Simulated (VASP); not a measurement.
# TePtSe under changes of volume

One of the cells (24.021 Å³/atom); the others are scaled copies at fixed shape and fractional positions:

```
Pt Te Se
1.0
     3.93355    0.00000    0.00000
    -1.96677    3.40655    0.00000
     0.00000    0.00000    5.37780
Pt Te Se
1 1 1
Direct
  0.33333 0.66667 0.99249
  0.00000 0.00000 0.25261
  0.66667 0.33333 0.75490
```

The cell comes from a database or a generator and needn't be the stable form of this composition.

| Item | Value |
| --- | --- |
| Program | VASP 6.6.1 |
| Functional | PBEsol |
| Potentials or basis | VASP PAW PBE potentials, release 64 (Pt, Te, Se) |
| Cutoff | 520 eV |
| k mesh | 8 × 8 × 5 |
| Occupations | fermi-dirac, width 0.05 eV |
| Spin | no spin polarisation |

```csv
volume (Å³/atom),energy over the lowest point (meV/atom),pressure (GPa),largest force (eV/Å)
22.137,13.51,5.0,0.845
22.608,2.89,2.2,0.536
23.079,0.00,-0.3,0.254
24.021,13.96,-4.4,0.278
24.492,?,?,?
24.962,49.41,-7.6,0.648
```

Question: What does the run at 24.492 Å³/atom give?

Answer: Energy over the lowest point 29.32 meV/atom; pressure -6.1 GPa; largest force 0.452 eV/Å.

Worked out: A Birch-Murnaghan fit of order 3 (a polynomial in V^(-2/3)) to the other rows has its minimum at 23.03 Å³/atom with B0 = V·E''(V) = 115 GPa and B' = 4.9 at fixed shape and positions, which overstates the stiffness. It gives 29.33 meV/atom at 24.492 Å³/atom, against the run's 29.32, and -dE/dV = -6.1 GPa, against -6.1.

Energies are extrapolated to zero smearing.

Caveats: the PAW data sets were made with another functional, which shifts forces and pressure a little.

Run times: 6 timed runs behind this (PBEsol equation of state; inputs of 3 atoms) took 27 to 36 s of wall time each (median 35 s), on one MPI rank of Intel Xeon Platinum 8488C (Sapphire Rapids). Launch command: `mpirun -np 1 vasp_std > vasp.out`. The hosts were shared with other jobs.
